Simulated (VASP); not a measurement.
# A slab model of a single sheet of MgCr2S4

Aim: model a single sheet of MgCr2S4 by a slab and find how far its highest filled level lies below the vacuum.

Program: VASP 6.6.1. Level of theory: LDA, spin-polarised from a ferromagnetic start; plane waves and PAW (S, Cr, Mg). Results are calculated unless marked as measured.

## 1. Set-up

The cell holds 7 atoms: 4 S, 2 Cr and 1 Mg. Its edges and angles: a = 3.508 Å, b = 3.508 Å, c = 23.658 Å, α = 90.0°, β = 90.0°, γ = 120.0°. It derives from MgCr2S4. 1 sheet cut from a layered arrangement of the crystal. Vacuum lies along c.

Structure file:

```xyz
7
Lattice="3.5081 0.0000 0.0000 -1.7541 3.0381 0.0000 0.0000 0.0000 23.6581" Properties=species:S:1:pos:R:3
S     1.7541    1.0127   16.1581
S     0.0000    2.0254   13.4128
S     1.7541    1.0127   10.2453
S     0.0000    2.0254    7.5000
Cr    0.0000    0.0000   14.9659
Cr    0.0000    0.0000    8.6923
Mg    0.0000    0.0000   11.8291
```

## 2. Surface relaxation

All atoms relax at the fixed cell.

INCAR reads:

```
SYSTEM = MgCr2S4
PREC = Normal
ENCUT = 300
EDIFF = 1E-05
NELM = 120
ISMEAR = 0
SIGMA = 0.05
LREAL = .FALSE.
ALGO = Fast
GGA = CA
NBANDS = 33
ISPIN = 2
MAGMOM = 0 0 0 0 3 3 0
LMAXMIX = 4
LORBIT = 11
LWAVE = .FALSE.
LCHARG = .FALSE.
KPAR = 4
IBRION = 2
NSW = 40
ISIF = 2
EDIFFG = -0.03
POTIM = 0.4
MAXMIX = 40
IDIPOL = 3
LDIPOL = .TRUE.
DIPOL = 0.5 0.5 0.5
```

POSCAR reads:

```
MgCr2S4
1.0
    3.5081081600      0.0000000000      0.0000000000
   -1.7540540800      3.0381107860      0.0000000000
    0.0000000000      0.0000000000     23.6581088513
S Cr Mg
4 2 1
Direct
    0.6666666670      0.3333333330      0.6829839590
    0.3333333330      0.6666666670      0.5669423620
    0.6666666670      0.3333333330      0.4330576380
    0.3333333330      0.6666666670      0.3170160410
    0.0000000000      0.0000000000      0.6325889180
    0.0000000000      0.0000000000      0.3674110820
    0.0000000000      0.0000000000      0.5000000000
```

KPOINTS reads:

```
Automatic mesh
0
Gamma
9 9 1
0 0 0
```

PAW data sets: S, Cr and Mg (LDA family, release 64).

Run with:

```bash
$ mpirun -np 4 vasp_std
```

The log of the run:

```text
[banner, memory and clock lines left out]
running    4 mpi-ranks, on    1 nodes
 distrk:  each k-point on    1 cores,    4 groups
 distr:  one band on    1 cores,    1 groups

 POSCAR found type information on POSCAR S CrMg
 POSCAR found :  3 types and       7 ions
 LDA part: xc-table for (Slater(with rela. corr.)+CA(PZ))
 , standard interpolation
 POSCAR, INCAR and KPOINTS ok, starting setup
 FFT: planning ... GRIDC
 FFT: planning ... GRID_SOFT
 FFT: planning ... GRID
 WAVECAR not read
 entering main loop
       N       E                     dE             d eps       ncg     rms          rms(c)
DAV:   1     0.255891964593E+03    0.25589E+03   -0.98388E+03  1592   0.627E+02
DAV:   2    -0.328799601778E+01   -0.25918E+03   -0.23998E+03  1632   0.194E+02
DAV:   3    -0.491307492645E+02   -0.45843E+02   -0.43876E+02  2384   0.876E+01
DAV:   4    -0.513914183981E+02   -0.22607E+01   -0.22426E+01  2280   0.247E+01
DAV:   5    -0.514655369156E+02   -0.74119E-01   -0.74041E-01  2336   0.412E+00    0.204E+01
RMM:   6    -0.516893187463E+02   -0.22378E+00   -0.39614E+01  1584   0.522E+01    0.289E+01
RMM:   7    -0.467527616280E+02    0.49366E+01   -0.71847E+00  1587   0.228E+01    0.955E+00
RMM:   8    -0.468533773600E+02   -0.10062E+00   -0.19645E+00  1813   0.440E+00    0.399E+00
RMM:   9    -0.468589770613E+02   -0.55997E-02   -0.32352E-01  1981   0.229E+00    0.160E+00
RMM:  10    -0.468591294055E+02   -0.15234E-03   -0.22881E-02  1804   0.752E-01    0.705E-01
RMM:  11    -0.468571180718E+02    0.20113E-02   -0.10715E-02  1775   0.502E-01    0.306E-01
RMM:  12    -0.468573996535E+02   -0.28158E-03   -0.17625E-03  1936   0.228E-01    0.214E-01
RMM:  13    -0.468576949694E+02   -0.29532E-03   -0.31965E-04  1629   0.114E-01    0.126E-01
RMM:  14    -0.468580840366E+02   -0.38907E-03   -0.23761E-04  1645   0.661E-02    0.781E-02
RMM:  15    -0.468581884636E+02   -0.10443E-03   -0.51300E-05  1393   0.519E-02    0.547E-02
RMM:  16    -0.468584998444E+02   -0.31138E-03   -0.39661E-05  1359   0.282E-02    0.410E-02
RMM:  17    -0.468588640114E+02   -0.36417E-03   -0.47543E-05  1340   0.251E-02    0.208E-02
RMM:  18    -0.468589726492E+02   -0.10864E-03   -0.33204E-05  1268   0.208E-02    0.119E-02
RMM:  19    -0.468590146239E+02   -0.41975E-04   -0.76993E-06  1142   0.161E-02    0.645E-03
RMM:  20    -0.468590418759E+02   -0.27252E-04   -0.27513E-06  1120   0.111E-02    0.345E-03
RMM:  21    -0.468590622214E+02   -0.20345E-04   -0.13518E-06  1099   0.709E-03    0.215E-03
RMM:  22    -0.468590836396E+02   -0.21418E-04   -0.10701E-06  1011   0.547E-03    0.155E-03
RMM:  23    -0.468591010096E+02   -0.17370E-04   -0.12154E-06   956   0.474E-03    0.114E-03
RMM:  24    -0.468591105389E+02   -0.95292E-05   -0.88056E-07   910   0.460E-03
   1 F= -.46859111E+02 E0= -.46859111E+02  d E =-.468591E+02  mag=     6.0000
 curvature:   0.00 expect dE= 0.000E+00 dE for cont linesearch  0.000E+00
 trial: gam= 0.00000 g(F)=  0.444E-01 g(S)=  0.000E+00 ort = 0.000E+00 (trialstep = 0.100E+01)
 search vector abs. value=  0.444E-01
 bond charge predicted
       N       E                     dE             d eps       ncg     rms          rms(c)
DAV:   1    -0.468812020955E+02   -0.22101E-01   -0.16787E+00  1904   0.456E+00    0.794E-01
RMM:   2    -0.468839406865E+02   -0.27386E-02   -0.11747E-01  1713   0.243E+00    0.403E-01
RMM:   3    -0.468934187653E+02   -0.94781E-02   -0.36964E-02  1762   0.911E-01    0.300E-01
RMM:   4    -0.468940213365E+02   -0.60257E-03   -0.62690E-03  1960   0.365E-01    0.246E-01
RMM:   5    -0.468940027231E+02    0.18613E-04   -0.39858E-04  1700   0.101E-01    0.177E-01
RMM:   6    -0.468939823273E+02    0.20396E-04   -0.24356E-03  1796   0.163E-01    0.109E-01
RMM:   7    -0.468942157242E+02   -0.23340E-03   -0.24411E-04  1636   0.866E-02    0.927E-02
RMM:   8    -0.468941496183E+02    0.66106E-04   -0.12833E-04  1566   0.449E-02    0.583E-02
RMM:   9    -0.468941752865E+02   -0.25668E-04   -0.41170E-04  1742   0.666E-02    0.176E-02
RMM:  10    -0.468941737830E+02    0.15035E-05   -0.30348E-05  1317   0.373E-02
   2 F= -.46894174E+02 E0= -.46894174E+02  d E =-.350632E-01  mag=     5.9963
[... from here on, the cycles between the ionic steps are left out ...]
   3 F= -.46911298E+02 E0= -.46911298E+02  d E =-.521877E-01  mag=     5.9986
   4 F= -.46929434E+02 E0= -.46929434E+02  d E =-.181363E-01  mag=     5.9985
   5 F= -.46946541E+02 E0= -.46946541E+02  d E =-.352432E-01  mag=     5.9987
   6 F= -.46964540E+02 E0= -.46964540E+02  d E =-.179989E-01  mag=     6.0015
   7 F= -.46987402E+02 E0= -.46987402E+02  d E =-.408610E-01  mag=     6.0018
   8 F= -.46972115E+02 E0= -.46972115E+02  d E =-.255734E-01  mag=     6.0000
   9 F= -.46991669E+02 E0= -.46991669E+02  d E =-.451272E-01  mag=     6.0001
  10 F= -.46992065E+02 E0= -.46992065E+02  d E =-.395939E-03  mag=     6.0007
  11 F= -.46993214E+02 E0= -.46993214E+02  d E =-.154514E-02  mag=     6.0007
  12 F= -.46993216E+02 E0= -.46993216E+02  d E =-.154761E-02  mag=     6.0005
 curvature:  -1.89 expect dE=-0.253E-03 dE for cont linesearch -0.424E-05
 ZBRENT: accuracy reached
 trial: gam= 0.07516 g(F)=  0.134E-03 g(S)=  0.000E+00 ort =-0.107E-03 (trialstep = 0.261E+01)
 search vector abs. value=  0.146E-03
 bond charge predicted
       N       E                     dE             d eps       ncg     rms          rms(c)
DAV:   1    -0.469930817351E+02    0.12941E-03   -0.41103E-02  1609   0.777E-01    0.123E-01
RMM:   2    -0.469932175989E+02   -0.13586E-03   -0.28570E-03  1781   0.352E-01    0.254E-01
RMM:   3    -0.469932806660E+02   -0.63067E-04   -0.59472E-04  1835   0.118E-01    0.155E-01
RMM:   4    -0.469933025409E+02   -0.21875E-04   -0.80732E-05  1614   0.555E-02    0.406E-02
RMM:   5    -0.469933440100E+02   -0.41469E-04   -0.21782E-05  1235   0.257E-02    0.289E-02
RMM:   6    -0.469933626841E+02   -0.18674E-04   -0.76555E-06  1096   0.166E-02    0.211E-02
RMM:   7    -0.469933671953E+02   -0.45112E-05   -0.18863E-06  1051   0.116E-02
  13 F= -.46993367E+02 E0= -.46993367E+02  d E =-.150999E-03  mag=     6.0002
 trial-energy change:   -0.000151  1 .order   -0.000152   -0.000328    0.000024
 step:   2.4345(harm=  2.4345)  dis= 0.00286  next Energy=   -46.993369 (dE=-0.153E-03)
 reached required accuracy - stopping structural energy minimisation
```

Run time: 2 min. Hardware: 4 MPI ranks of AMD EPYC 7R43, shared host; peak memory 0.72 GiB.

Lines that name or quote the potential files are left out of all logs, and their timing lines are given in words.

From OUTCAR (step 2):

```text
ion  position               nearest neighbor table
   1  0.667  0.333  0.683-   5 2.35   5 2.35   5 2.35
   2  0.333  0.667  0.567-   5 2.55   5 2.55   5 2.55   7 2.57   7 2.57   7 2.57
   3  0.667  0.333  0.433-   6 2.55   6 2.55   6 2.55   7 2.57   7 2.57   7 2.57
   4  0.333  0.667  0.317-   6 2.35   6 2.35   6 2.35
   5  0.000  0.000  0.633-   1 2.35   1 2.35   1 2.35   2 2.55   2 2.55   2 2.55   7 3.14
   6  0.000  0.000  0.367-   4 2.35   4 2.35   4 2.35   3 2.55   3 2.55   3 2.55   7 3.14
   7  0.000  0.000  0.500-   2 2.57   3 2.57   3 2.57   2 2.57   3 2.57   2 2.57   5 3.14   6 3.14

  LATTYP: Found a hexagonal cell.
 ALAT       =     3.5081081600
 C/A-ratio  =     6.7438367839

 Subroutine GETGRP returns: Found 12 space group operations
 (whereof 12 operations were pure point group operations)

The static configuration has the point symmetry D_3d.

 Found     12 irreducible k-points:

   k-points           NKPTS =     12   k-points in BZ     NKDIM =     12   number of bands    NBANDS=     33

   dimension x,y,z NGX =    16 NGY =   16 NGZ =  100
   dimension x,y,z NGXF=    32 NGYF=   32 NGZF=  200

   ENCUT  =  300.0 eV  22.05 Ry    4.70 a.u.   4.95  4.95 33.41*2*pi/ulx,y,z

   NELECT =      38.0000    total number of electrons

 k-points in reciprocal lattice and weights: Automatic mesh
   0.00000000  0.00000000  0.00000000       0.012
   0.11111111 -0.00000000  0.00000000       0.074
   0.22222222  0.00000000  0.00000000       0.074
   0.33333333  0.00000000  0.00000000       0.074
   0.44444444  0.00000000  0.00000000       0.074
   0.11111111  0.11111111  0.00000000       0.074
   0.22222222  0.11111111  0.00000000       0.148
   0.33333333  0.11111111  0.00000000       0.148
   0.44444444  0.11111111  0.00000000       0.074
   0.22222222  0.22222222  0.00000000       0.074
   0.33333333  0.22222222  0.00000000       0.148
   0.33333333  0.33333333  0.00000000       0.025

 dipolmoment           0.000000      0.000000      0.000000 electrons x Angstroem

 average (electrostatic) potential at core
       1 -92.3810       2 -92.9293       3 -92.9293       4 -92.3810       5 -49.7281
       6 -49.7281       7 -42.5966

 E-fermi :  -0.4745

 spin component 1
 k-point     1 :       0.0000    0.0000    0.0000
  band No.  band energies     occupation
    ...
     18      -1.8647      1.00000
     19      -1.6883      1.00000
     20      -1.6883      1.00000
     21      -0.9746      1.00000
     22      -0.9628      1.00000
     23       1.4947      0.00000
     24       1.4947      0.00000
     25       1.6191      0.00000
     26       1.6192      0.00000
     27       3.3877      0.00000
    ...

 k-point     2 :       0.1111   -0.0000    0.0000
  band No.  band energies     occupation
    ...
     18      -1.6165      1.00000
     19      -1.5587      1.00000
     20      -1.4263      1.00000
     21      -0.7743      1.00000
     22      -0.7284      1.00000
     23       0.9678      0.00000
     24       1.0539      0.00000
     25       1.3479      0.00000
     26       1.4914      0.00000
     27       3.9762      0.00000
    ...

 k-point     3 :       0.2222    0.0000    0.0000
  band No.  band energies     occupation
    ...
     18      -1.4807      1.00000
     19      -1.3845      1.00000
     20      -1.2527      1.00000
     21      -0.8305      1.00000
     22      -0.8012      1.00000
     23       0.3993      0.00000
     24       0.6467      0.00000
     25       1.1023      0.00000
     26       1.2820      0.00000
     27       3.9498      0.00000
    ...

 k-point     4 :       0.3333    0.0000    0.0000
  band No.  band energies     occupation
    ...
     18      -1.6382      1.00000
     19      -1.4302      1.00000
     20      -1.3465      1.00000
     21      -1.1776      1.00000
     22      -0.9549      1.00000
     23       0.2823      0.00000
     24       0.8821      0.00000
     25       0.9250      0.00000
     26       1.1827      0.00000
     27       3.3206      0.00000
    ...

 k-point     5 :       0.4444    0.0000    0.0000
  band No.  band energies     occupation
    ...
     18      -1.6446      1.00000
     19      -1.5185      1.00000
     20      -1.5047      1.00000
     21      -1.2705      1.00000
     22      -1.2231      1.00000
     23       0.2879      0.00000
     24       0.8269      0.00000
     25       0.9894      0.00000
     26       1.1613      0.00000
     27       3.0377      0.00000
    ...

 k-point     6 :       0.1111    0.1111    0.0000
  band No.  band energies     occupation
    ...
     18      -1.5369      1.00000
     19      -1.3861      1.00000
     20      -1.2857      1.00000
     21      -0.7418      1.00000
     22      -0.6934      1.00000
     23       0.5764      0.00000
     24       0.7743      0.00000
     25       1.0459      0.00000
     26       1.0613      0.00000
     27       4.5256      0.00000
    ...

  Total       -3.7186452     -3.7186452     -0.2302750     -0.0000000     -0.0000000      0.0000000
  in kB      -23.6286394    -23.6286394     -1.4631904     -0.0000000     -0.0000000      0.0000000
  external PRESSURE =     -16.2401564 kB  Pullay stress =       0.0000000 kB

  energy-cutoff  :      300.00
  volume of cell :      252.15
      direct lattice vectors                 reciprocal lattice vectors
     3.508108160  0.000000000  0.000000000     0.285053925  0.164575960  0.000000000
    -1.754054080  3.038110786  0.000000000     0.000000000  0.329151921  0.000000000
     0.000000000  0.000000000 23.658108851     0.000000000  0.000000000  0.042268805

 POSITION                                       TOTAL-FORCE (eV/Angst)
 -----------------------------------------------------------------------------------
      1.75405      1.01270     15.94837        -0.000000      0.000000     -0.005400
     -0.00000      2.02541     13.36404         0.000000      0.000000     -0.006049
      1.75405      1.01270     10.29406        -0.000000     -0.000000      0.006049
     -0.00000      2.02541      7.70974         0.000000      0.000000      0.005400
      0.00000      0.00000     14.81985        -0.000000     -0.000000      0.006178
      0.00000      0.00000      8.83826        -0.000000     -0.000000     -0.006178
      0.00000      0.00000     11.82905        -0.000000     -0.000000      0.000000
 -----------------------------------------------------------------------------------
    total drift:                                0.000000     -0.000000      0.000000

  FREE ENERGIE OF THE ION-ELECTRON SYSTEM (eV)
  ---------------------------------------------------
  free  energy   TOTEN  =       -46.9933671953 eV

  energy  without entropy=      -46.9933671953  energy(sigma->0) =      -46.99336720

 reached required accuracy - stopping structural energy minimisation

 vacuum level on the upper side and lower side of the slab         5.292         5.292

 total charge
# of ion       s       p       d       tot
------------------------------------------
    1        1.347   2.358   0.000   3.705
    2        1.318   2.465   0.000   3.784
    3        1.318   2.465   0.000   3.784
    4        1.347   2.358   0.000   3.705
    5        0.397   0.539   4.328   5.263
    6        0.397   0.539   4.328   5.263
    7        0.155   0.160   0.051   0.367
--------------------------------------------------
tot          6.281  10.884   8.707  25.872

 magnetization (x)
# of ion       s       p       d       tot
------------------------------------------
    1       -0.001  -0.064   0.000  -0.065
    2        0.003   0.013   0.000   0.017
    3        0.003   0.013   0.000   0.017
    4       -0.001  -0.064   0.000  -0.065
    5        0.039   0.031   2.771   2.841
    6        0.039   0.031   2.771   2.841
    7        0.001   0.002   0.002   0.004
--------------------------------------------------
tot          0.083  -0.038   5.545   5.590

[... 6 further parts left out ...]
```

CONTCAR:

```
MgCr2S4
   1.00000000000000
     3.5081081599999999    0.0000000000000000    0.0000000000000000
    -1.7540540800000000    3.0381107859999998    0.0000000000000000
     0.0000000000000000    0.0000000000000000   23.6581088512999997
  S               Cr              Mg
     4     2     1
Direct
     0.6666666670000012    0.3333333329999988    0.6741184454282055
     0.3333333329999988    0.6666666670000012    0.5648821918830916
     0.6666666670000012    0.3333333329999988    0.4351178081169084
     0.3333333329999988    0.6666666670000012    0.3258815545717945
     0.0000000000000000    0.0000000000000000    0.6264173434014797
     0.0000000000000000    0.0000000000000000    0.3735826565985204
     0.0000000000000000    0.0000000000000000    0.5000000000000000
```

The magnetic state follows from one typed start and may not be the lowest. The gap is read on the k-mesh alone, so it is an upper bound where the band edges lie off the mesh. The data set Cr keeps the semicore shell frozen, which is cheaper and a little less accurate. The run keeps the 12 symmetry operations of its start, so it cannot find a distortion of lower symmetry.

The steps of the relaxation:

```
step  energy less that of the first step (eV)  largest force (eV/Å)
   1                                   0.0000                0.7175
   2                                  -0.0351                0.4294
   3                                  -0.0522                0.4521
   4                                  -0.0703                0.2997
   5                                  -0.0874                0.3259
   6                                  -0.1054                0.2444
   7                                  -0.1283                0.1025
   8                                  -0.1130                0.3237
   9                                  -0.1326                0.1390
  10                                  -0.1330                0.1170
  11                                  -0.1341                0.0304
  12                                  -0.1341                0.0348
  13                                  -0.1343                0.0062
```

The atoms that moved most (Å):

```
atom     dx     dy      dz  length
  S4  0.000  0.000   0.210   0.210
  S1  0.000  0.000  -0.210   0.210
 Cr6  0.000  0.000   0.146   0.146
 Cr5  0.000  0.000  -0.146   0.146
  S2  0.000  0.000  -0.049   0.049
  S3  0.000  0.000   0.049   0.049
```

Final coordinates:

```xyz
7
Lattice="3.5081 0.0000 0.0000 -1.7541 3.0381 0.0000 0.0000 0.0000 23.6581" Properties=species:S:1:pos:R:3
S     1.7541    1.0127   15.9484
S     0.0000    2.0254   13.3640
S     1.7541    1.0127   10.2941
S     0.0000    2.0254    7.7097
Cr    0.0000    0.0000   14.8198
Cr    0.0000    0.0000    8.8383
Mg    0.0000    0.0000   11.8291
```

This step gave:

```yaml
electronic_cycles: 136
electrons: 38
free_energy_toten: -46.99 eV
fermi_energy: -0.4745 eV
moment_of_the_cell_from_the_last_line_of_the_log: 6.000 μB
labelled_metallic_from_the_levels_on_this_mesh: no
dipole_moment: 0, 0, 0 e·Å
gap_on_the_k_mesh: 0.6337 eV
least_direct_gap_on_the_k_mesh: 0.8392 eV
```

Spin moment in the PAW sphere by atom:

```
atom  spin moment in the PAW sphere (μB)
  S1                               -0.07
  S2                                0.02
  S3                                0.02
  S4                               -0.07
 Cr5                                2.84
 Cr6                                2.84
 Mg7                                0.00
```

The run ended after 13 ionic steps, 0.134 eV below its first step, once the forces on the free atoms met EDIFFG = -0.03.

Only the dipole across the slab is computed (IDIPOL = 3); zeros along the plane are no results.

(Continued in part 2 of 3.)

[Lines on the potential files, build, host, timing and source positions are cut from VASP's logs without a mark.]

[Logs are printed without paths, hosts, clocks, repeated set-up lines and the standing remarks that a program may print on its own settings, such as how far it seeks lower states.]

[Hosts, paths, dates, database ids (printed as entryN), source tags and the programs' standing remarks are cut or masked in the printed files.]

[In band tables of VASP the shares of atoms and orbitals are scaled to a sum of 1 inside the atoms' spheres.]

[Runs that stopped without an error message from VASP are left out.]
